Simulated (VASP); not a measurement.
# SmCu5 (P6/mmm) in VASP: single point with PBE

Aim: the single point of SmCu5 with PBE.

Program: VASP 6.6.1. These are calculated values, not measurements. Logs are shortened: lines on timing, memory, paths and dates and some standing lists are left out, and cuts for length are marked.

## 1. Starting point

It takes space group P6/mmm (No. 191, hexagonal). The conventional cell has a = 5.024 Å, b = 5.024 Å, c = 4.059 Å, α = 90.00°, β = 90.00°, γ = 120.00°. Sm (site symmetry 6/mmm) is surrounded by 18 Cu at 2.90 to 3.23 Å. Cu (site symmetry -6m2) has 6 Cu at 2.49 Å as nearest neighbours. Cu (site symmetry mmm) has 8 Cu at 2.49 to 2.51 Å as nearest neighbours.

## 2. Single point, PBE, collinear spin, typed start

INCAR reads:

```
  PREC = Accurate
  ENCUT = 520
  EDIFF = 1E-6
  ISMEAR = -1
  SIGMA = 0.1
  LREAL = False
  LASPH = True
  NELM = 150
  ALGO = Normal
  ISIF = 2
  LWAVE = False
  LCHARG = False
  ISPIN = 2
  MAGMOM = 5.5 0 0 0 0 0
  LORBIT = 11
  LMAXMIX = 6
  GGA = PE
  NBANDS = 48
```

KPOINTS reads:

```
Automatic mesh
0
Gamma
  4 4 5
```

POSCAR reads:

```
SmCu5
1.0
    5.0244950100      0.0000000000      0.0000000000
   -2.5122475100      4.3513374500      0.0000000000
    0.0000000000      0.0000000000      4.0590077000
Sm Cu
1 5
Direct
    0.0000000000      0.0000000000      0.0000000000
    0.3333000000      0.6667000000      0.0000000000
    0.6666000000      0.3333000000      0.0000000000
    0.5000000000      0.0000000000      0.5000000000
    0.5000000000      0.5000000000      0.5000000000
    0.0000000000      0.5000000000      0.5000000000
```

Potentials or basis: VASP PAW PBE potentials, release 64 (Sm, Cu).

The run is started by

```
> cat potpaw_PBE.64/Sm/POTCAR potpaw_PBE.64/Cu/POTCAR > POTCAR
> mpirun -np 1 vasp_std > vasp.out
```

OUTCAR:

```text
PREC = Accurate
   ENCUT = 520
   EDIFF = 1E-6
   ISMEAR = -1
   LREAL = False
   LASPH = True
   NELM = 150
   ISIF = 2
   ISPIN = 2
   LORBIT = 11
   GGA = PE

 ion  position               nearest neighbor table
   1  0.000  0.000  0.000-   3 2.90   2 2.90   3 2.90   2 2.90   2 2.90   3 2.90
   2  0.333  0.667  0.000-   4 2.49   4 2.49   6 2.49   6 2.49   5 2.49   5 2.49   1 2.90   1 2.90
                             1 2.90
   3  0.667  0.333  0.000-   4 2.49   4 2.49   5 2.49   5 2.49   6 2.49   6 2.49   1 2.90   1 2.90
                             1 2.90
   4  0.500  0.000  0.500-   2 2.49   2 2.49   3 2.49   3 2.49   6 2.51   6 2.51   5 2.51   5 2.51

   5  0.500  0.500  0.500-   3 2.49   3 2.49   2 2.49   2 2.49   4 2.51   4 2.51   6 2.51   6 2.51

   6  0.000  0.500  0.500-   2 2.49   2 2.49   3 2.49   3 2.49   4 2.51   4 2.51   5 2.51   5 2.51

  LATTYP: Found a hexagonal cell.
 ALAT       =     5.0244950100
 C/A-ratio  =     0.8078439111

  Lattice vectors:

 A1 = (   5.0244950100,   0.0000000000,   0.0000000000)
 A2 = (  -2.5122475100,   4.3513374500,   0.0000000000)
 A3 = (   0.0000000000,   0.0000000000,   4.0590077000)

Analysis of symmetry for initial positions (statically):
=====================================================================
 Subroutine PRICEL returns:
 Original cell was already a primitive cell.

 Routine SETGRP: Setting up the symmetry group for a
 hexagonal supercell.

 Subroutine GETGRP returns: Found  4 space group operations
 (whereof  4 operations were pure point group operations)
 out of a pool of 24 trial point group operations.

The static configuration has the point symmetry C_2v.

Analysis of symmetry for dynamics (positions and initial velocities):
=====================================================================
 Subroutine PRICEL returns:
 Original cell was already a primitive cell.

 Routine SETGRP: Setting up the symmetry group for a
 hexagonal supercell.

 Subroutine GETGRP returns: Found  4 space group operations
 (whereof  4 operations were pure point group operations)
 out of a pool of 24 trial point group operations.

The dynamic configuration has the point symmetry C_2v.

Analysis of structural, dynamic, and magnetic symmetry:
=====================================================================
 Subroutine PRICEL returns:
 Original cell was already a primitive cell.

 Routine SETGRP: Setting up the symmetry group for a
 hexagonal supercell.

 Subroutine GETGRP returns: Found  4 space group operations
 (whereof  4 operations were pure point group operations)
 out of a pool of 24 trial point group operations.

The overall configuration has the point symmetry C_2v.

 Subroutine INISYM returns: Found  4 space group operations
 (whereof  4 operations are pure point group operations),
 and found     1 'primitive' translations

----------------------------------------------------------------------------------------

                                     Primitive cell

  volume of cell :      88.7432

  direct lattice vectors                    reciprocal lattice vectors
     5.024495010  0.000000000  0.000000000     0.199024976  0.114907200  0.000000000
    -2.512247510  4.351337450  0.000000000     0.000000000  0.229814399  0.000000000
     0.000000000  0.000000000  4.059007700     0.000000000  0.000000000  0.246365633

  length of vectors
     5.024495010  5.024492527  4.059007700     0.229814285  0.229814399  0.246365633

  position of ions in fractional coordinates (direct lattice)
     0.000000000  0.000000000  0.000000000
     0.333300000  0.666700000  0.000000000
     0.666600000  0.333300000  0.000000000
     0.500000000  0.000000000  0.500000000
     0.500000000  0.500000000  0.500000000
     0.000000000  0.500000000  0.500000000

  ion indices of the primitive-cell ions
   primitive index   ion index
                 1           1
                 2           2
                 3           3
                 4           4
                 5           5
                 6           6

----------------------------------------------------------------------------------------

 KPOINTS: Automatic mesh

Automatic generation of k-mesh.
 Grid dimensions read from file:
 generate k-points for:    4    4    5

 Generating k-lattice:

  Cartesian coordinates                     Fractional coordinates (reciprocal lattice)
     0.049756244  0.028726800  0.000000000     0.250000000  0.000000000  0.000000000
     0.000000000  0.057453600  0.000000000     0.000000000  0.250000000  0.000000000
     0.000000000  0.000000000  0.049273127     0.000000000  0.000000000  0.200000000

  Length of vectors
     0.057453571  0.057453600  0.049273127

  Shift w.r.t. Gamma in fractional coordinates (k-lattice)
     0.000000000  0.000000000  0.000000000

 Subroutine IBZKPT returns following result:
 ===========================================

 Found     21 irreducible k-points:

 Following reciprocal coordinates:
            Coordinates               Weight
  0.000000  0.000000  0.000000      1.000000
  0.250000  0.000000  0.000000      4.000000
  0.000000  0.250000  0.000000      2.000000
  0.500000  0.000000  0.000000      2.000000
  0.000000  0.500000  0.000000      1.000000
  0.250000  0.250000  0.000000      4.000000
[... 13 lines left out ...]
  0.250000  0.250000  0.400000      8.000000
  0.500000  0.250000  0.400000      4.000000
   k-points           NKPTS =     21   k-points in BZ     NKDIM =     21   number of bands    NBANDS=     48
   number of dos      NEDOS =    301   number of ions     NIONS =      6
   total plane-waves  NPLWV =  48000
   dimension x,y,z NGX =    40 NGY =   40 NGZ =   30
   dimension x,y,z NGXF=    80 NGYF=   80 NGZF=   60
   ions per type =               1   5
   NGX,Y,Z   is equivalent  to a cutoff of  13.23, 13.23, 12.29 a.u.
   NGXF,Y,Z  is equivalent  to a cutoff of  26.47, 26.47, 24.57 a.u.
 SYSTEM =  unknown system
   PREC   = accura    normal or accurate (medium, high low for compatibility)
   ISTART =      0    job   : 0-new  1-cont  2-samecut
   ICHARG =      2    charge: 1-file 2-atom 10-const
   ISPIN  =      2    spin polarized calculation?
   LNONCOLLINEAR =      F non collinear calculations
   LSORBIT =      F    spin-orbit coupling
   LASPH  =      T    aspherical Exc in radial PAW
   ENCUT  =  520.0 eV  38.22 Ry    6.18 a.u.   9.34  9.34  7.55*2*pi/ulx,y,z
   NELM   =    150;   NELMIN=  2; NELMDL= -5     # of ELM steps
   EDIFF  = 0.1E-05   stopping-criterion for ELM
   LREAL  =      F    real-space projection
   EDIFFG = 0.1E-04   stopping-criterion for IOM
   NSW    =      0    number of steps for IOM
   IBRION =     -1    ionic relax: 0-MD 1-quasi-New 2-CG
   NFREE  =      0    steps in history (QN), initial steepest desc. (CG)
   ISIF   =      2    stress and relaxation
   ISYM   =      2    0-nonsym 1-usesym 2-fastsym
   POTIM  = 0.5000    time-step for ionic-motion
   TEBEG  =    0.0;   TEEND  =   0.0 temperature during run
   PSTRESS=    0.0 pullay stress
   NELECT =      71.0000    total number of electrons
   NUPDOWN=      -1.0000    fix difference up-down
   EMIN   =  10.00;   EMAX   =-10.00  energy-range for DOS
   EFERMI =   0.00;   METHOD = LEGACY
   ISMEAR =    -1;   SIGMA  =   0.10  broadening in eV -4-tet -1-fermi 0-gaus
   EFERMI_NEDOS =   21; number of points for ismear=-14 and -15
   IALGO  =     38    algorithm
   IMIX   =      4    mixing-type and parameters
     AMIX     =   0.40;   BMIX     =  1.00
     AMIX_MAG =   1.60;   BMIX_MAG =  1.00
  volume/ion in A,a.u.               =      14.79        99.81
  Fermi-wavevector in a.u.,A,eV,Ry     =   1.519787  2.871980 31.426072  2.309751
  Thomas-Fermi vector in A             =   2.628725
   LORBIT       =     11    0 simple, 1 ext, 2 COOP (PROOUT), +10 PAW based schemes
   GGA     = PE    functional components
   LHFCALC =     F    Hartree Fock is set to
   AEXX    =    0.0000 exact exchange contribution
   IVDW    =     0    specifies the selected vdW correction
   LEPSILON=     F    determine dielectric tensor
   LRPA    =     F    only Hartree local field effects (RPA)
 spin polarized calculation
  energy-cutoff  :      520.00
  volume of cell :       88.74
 maximum number of plane-waves:      2415
 NGX is ok and might be reduce to    40
   NGX = 19   NGY = 19   NGZ = 15

 number of electron      71.0000018 magnetization       6.1589037

 Free energy of the ion-electron system (eV)
  ---------------------------------------------------
  ext. energy  EPLUGINS =         0.00000000
  ---------------------------------------------------
  free energy    TOTEN  =       -28.71899785 eV

  energy without entropy =      -28.38359803  energy(sigma->0) =      -28.55129794

 E-fermi :   6.3718     XC(G=0): -11.9462

 val. band max:        6.3620242567   @ k =   0.0000   0.5000   0.4000
 cond. band min:       6.3736177822   @ k =   0.5000   0.0000   0.2000
 fundamental gap:      0.0115935256
 Fermi energy:         6.3717500872

 spin component 1

 k-point     1 :       0.0000    0.0000    0.0000
  band No.  band energies     occupation
      1     -33.3954      1.00000
      2     -13.0646      1.00000
      3     -13.0645      1.00000
      4     -12.9120      1.00000
      5      -2.0823      1.00000
      6       1.3511      1.00000
[... 39 lines left out ...]
     46      10.2915      0.00000
     47      12.6216      0.00000

 k-point     2 :       0.2500    0.0000    0.0000
  band No.  band energies     occupation
      1     -33.3947      1.00000
      2     -13.0959      1.00000
      3     -13.0693      1.00000
      4     -12.9119      1.00000
      5      -1.5072      1.00000
      6       1.3094      1.00000
[... 942 lines left out ...]
 k-point    21 :       0.5000    0.2500    0.4000
  band No.  band energies     occupation
      1     -33.3866      1.00000
      2     -13.0969      1.00000
      3     -13.0835      1.00000
      4     -13.0626      1.00000
      5       0.4879      1.00000
      6       1.1889      1.00000
[... 39 lines left out ...]
     46      10.7392      0.00000
     47      11.9914      0.00000
 Fermi energy:         6.3717500872

 spin component 2

 k-point     1 :       0.0000    0.0000    0.0000
  band No.  band energies     occupation
      1     -30.8376      1.00000
      2     -11.2238      1.00000
      3     -11.2237      1.00000
      4     -11.0226      1.00000
      5      -1.9303      1.00000
      6       1.4252      1.00000
[... 39 lines left out ...]
     46      11.1606      0.00000
     47      13.0244      0.00000

 k-point     2 :       0.2500    0.0000    0.0000
  band No.  band energies     occupation
      1     -30.8366      1.00000
      2     -11.2697      1.00000
      3     -11.2305      1.00000
      4     -11.0225      1.00000
      5      -1.3486      1.00000
      6       1.4090      1.00000
[... 942 lines left out ...]
 k-point    21 :       0.5000    0.2500    0.4000
  band No.  band energies     occupation
      1     -30.8264      1.00000
      2     -11.2542      1.00000
      3     -11.2461      1.00000
      4     -11.2235      1.00000
      5       0.5992      1.00000
      6       1.2760      1.00000
[... 39 lines left out ...]
     46      11.5522      0.00000
     47      12.8768      0.00000
 [bands above 47 left out]

------------------------ aborting loop because EDIFF is reached ----------------------------------------

  FORCE on cell =-STRESS in cart. coord.  units (eV):
  Direction    XX          YY          ZZ          XY          YZ          ZX
  --------------------------------------------------------------------------------------
  -------------------------------------------------------------------------------------
  Total        3.6222639      3.6228439      3.2778930     -0.0000000      0.0000000      0.0000000
  in kB       65.3966670     65.4071379     59.1793648     -0.0000001      0.0000000      0.0000000
  external PRESSURE =      63.3277233 kB  Pullay stress =       0.0000000 kB

 VOLUME and BASIS-vectors are now :
 -----------------------------------------------------------------------------
  energy-cutoff  :      520.00
  volume of cell :       88.74
      direct lattice vectors                 reciprocal lattice vectors
     5.024495010  0.000000000  0.000000000     0.199024976  0.114907200  0.000000000
    -2.512247510  4.351337450  0.000000000     0.000000000  0.229814399  0.000000000
     0.000000000  0.000000000  4.059007700     0.000000000  0.000000000  0.246365633

 POSITION                                       TOTAL-FORCE (eV/Angst)
 -----------------------------------------------------------------------------------
      0.00000      0.00000      0.00000        -0.001418      0.000000      0.000000
     -0.00025      2.90104      0.00000         0.001371     -0.000648      0.000000
      2.51200      1.45030      0.00000         0.001371      0.000648      0.000000
      2.51225      0.00000      2.02950        -0.000098      0.000000      0.000000
      1.25612      2.17567      2.02950        -0.000613      0.000294      0.000000
     -1.25612      2.17567      2.02950        -0.000613     -0.000294      0.000000
 -----------------------------------------------------------------------------------
    total drift:                               -0.000019     -0.000000     -0.000000

  FREE ENERGIE OF THE ION-ELECTRON SYSTEM (eV)
  ---------------------------------------------------
  free  energy   TOTEN  =       -28.7189978487 eV

  energy  without entropy=      -28.3835980343  energy(sigma->0) =      -28.55129794

 total charge

# of ion       s       p       d       f       tot
--------------------------------------------------
    1        2.052   5.665   0.463   5.452  13.632
    2        0.514   0.372   9.152   0.000  10.038
    3        0.514   0.372   9.152   0.000  10.038
    4        0.487   0.382   9.148   0.000  10.017
    5        0.487   0.382   9.148   0.000  10.017
    6        0.487   0.382   9.148   0.000  10.017
--------------------------------------------------
tot          4.541   7.555  46.210   5.452  63.758

 magnetization (x)

# of ion       s       p       d       f       tot
--------------------------------------------------
    1       -0.012  -0.079   0.119   5.398   5.426
    2        0.002   0.024   0.001   0.000   0.027
    3        0.002   0.024   0.001   0.000   0.027
    4        0.002   0.014   0.030   0.000   0.047
    5        0.002   0.014   0.030   0.000   0.047
    6        0.002   0.014   0.030   0.000   0.047
--------------------------------------------------
tot         -0.001   0.012   0.211   5.398   5.621
```

It took 12 min on 1 thread of Intel Xeon Platinum 8488C (Sapphire Rapids), shared host; peak memory 0.35 GiB.

What came out:

```
Free energy                                           : -28.7190 eV
Pressure                                              : 6.3 GPa
Band gap on the k mesh                                : none (metal or under the smearing width)
Net moment                                            : 6.16 μB per cell
Site moments                                          : Sm +5.43; Cu +0.03, +0.05 μB
Valence electrons inside the program's atomic spheres : Sm 13.63; Cu 10.04, 10.02
```

Stress tensor (GPa, compression positive):
```
6.54 0.00 0.00
0.00 6.54 0.00
0.00 0.00 5.92
```

Caveat: the k mesh is coarse (spacing up to 0.36 Å⁻¹), so the values aren't converged; the magnetic or orbital state may not be the lowest; spin-orbit coupling is left out, which moves the levels of the heavy elements; without U or exact exchange the f levels are misplaced, which can shift volumes.
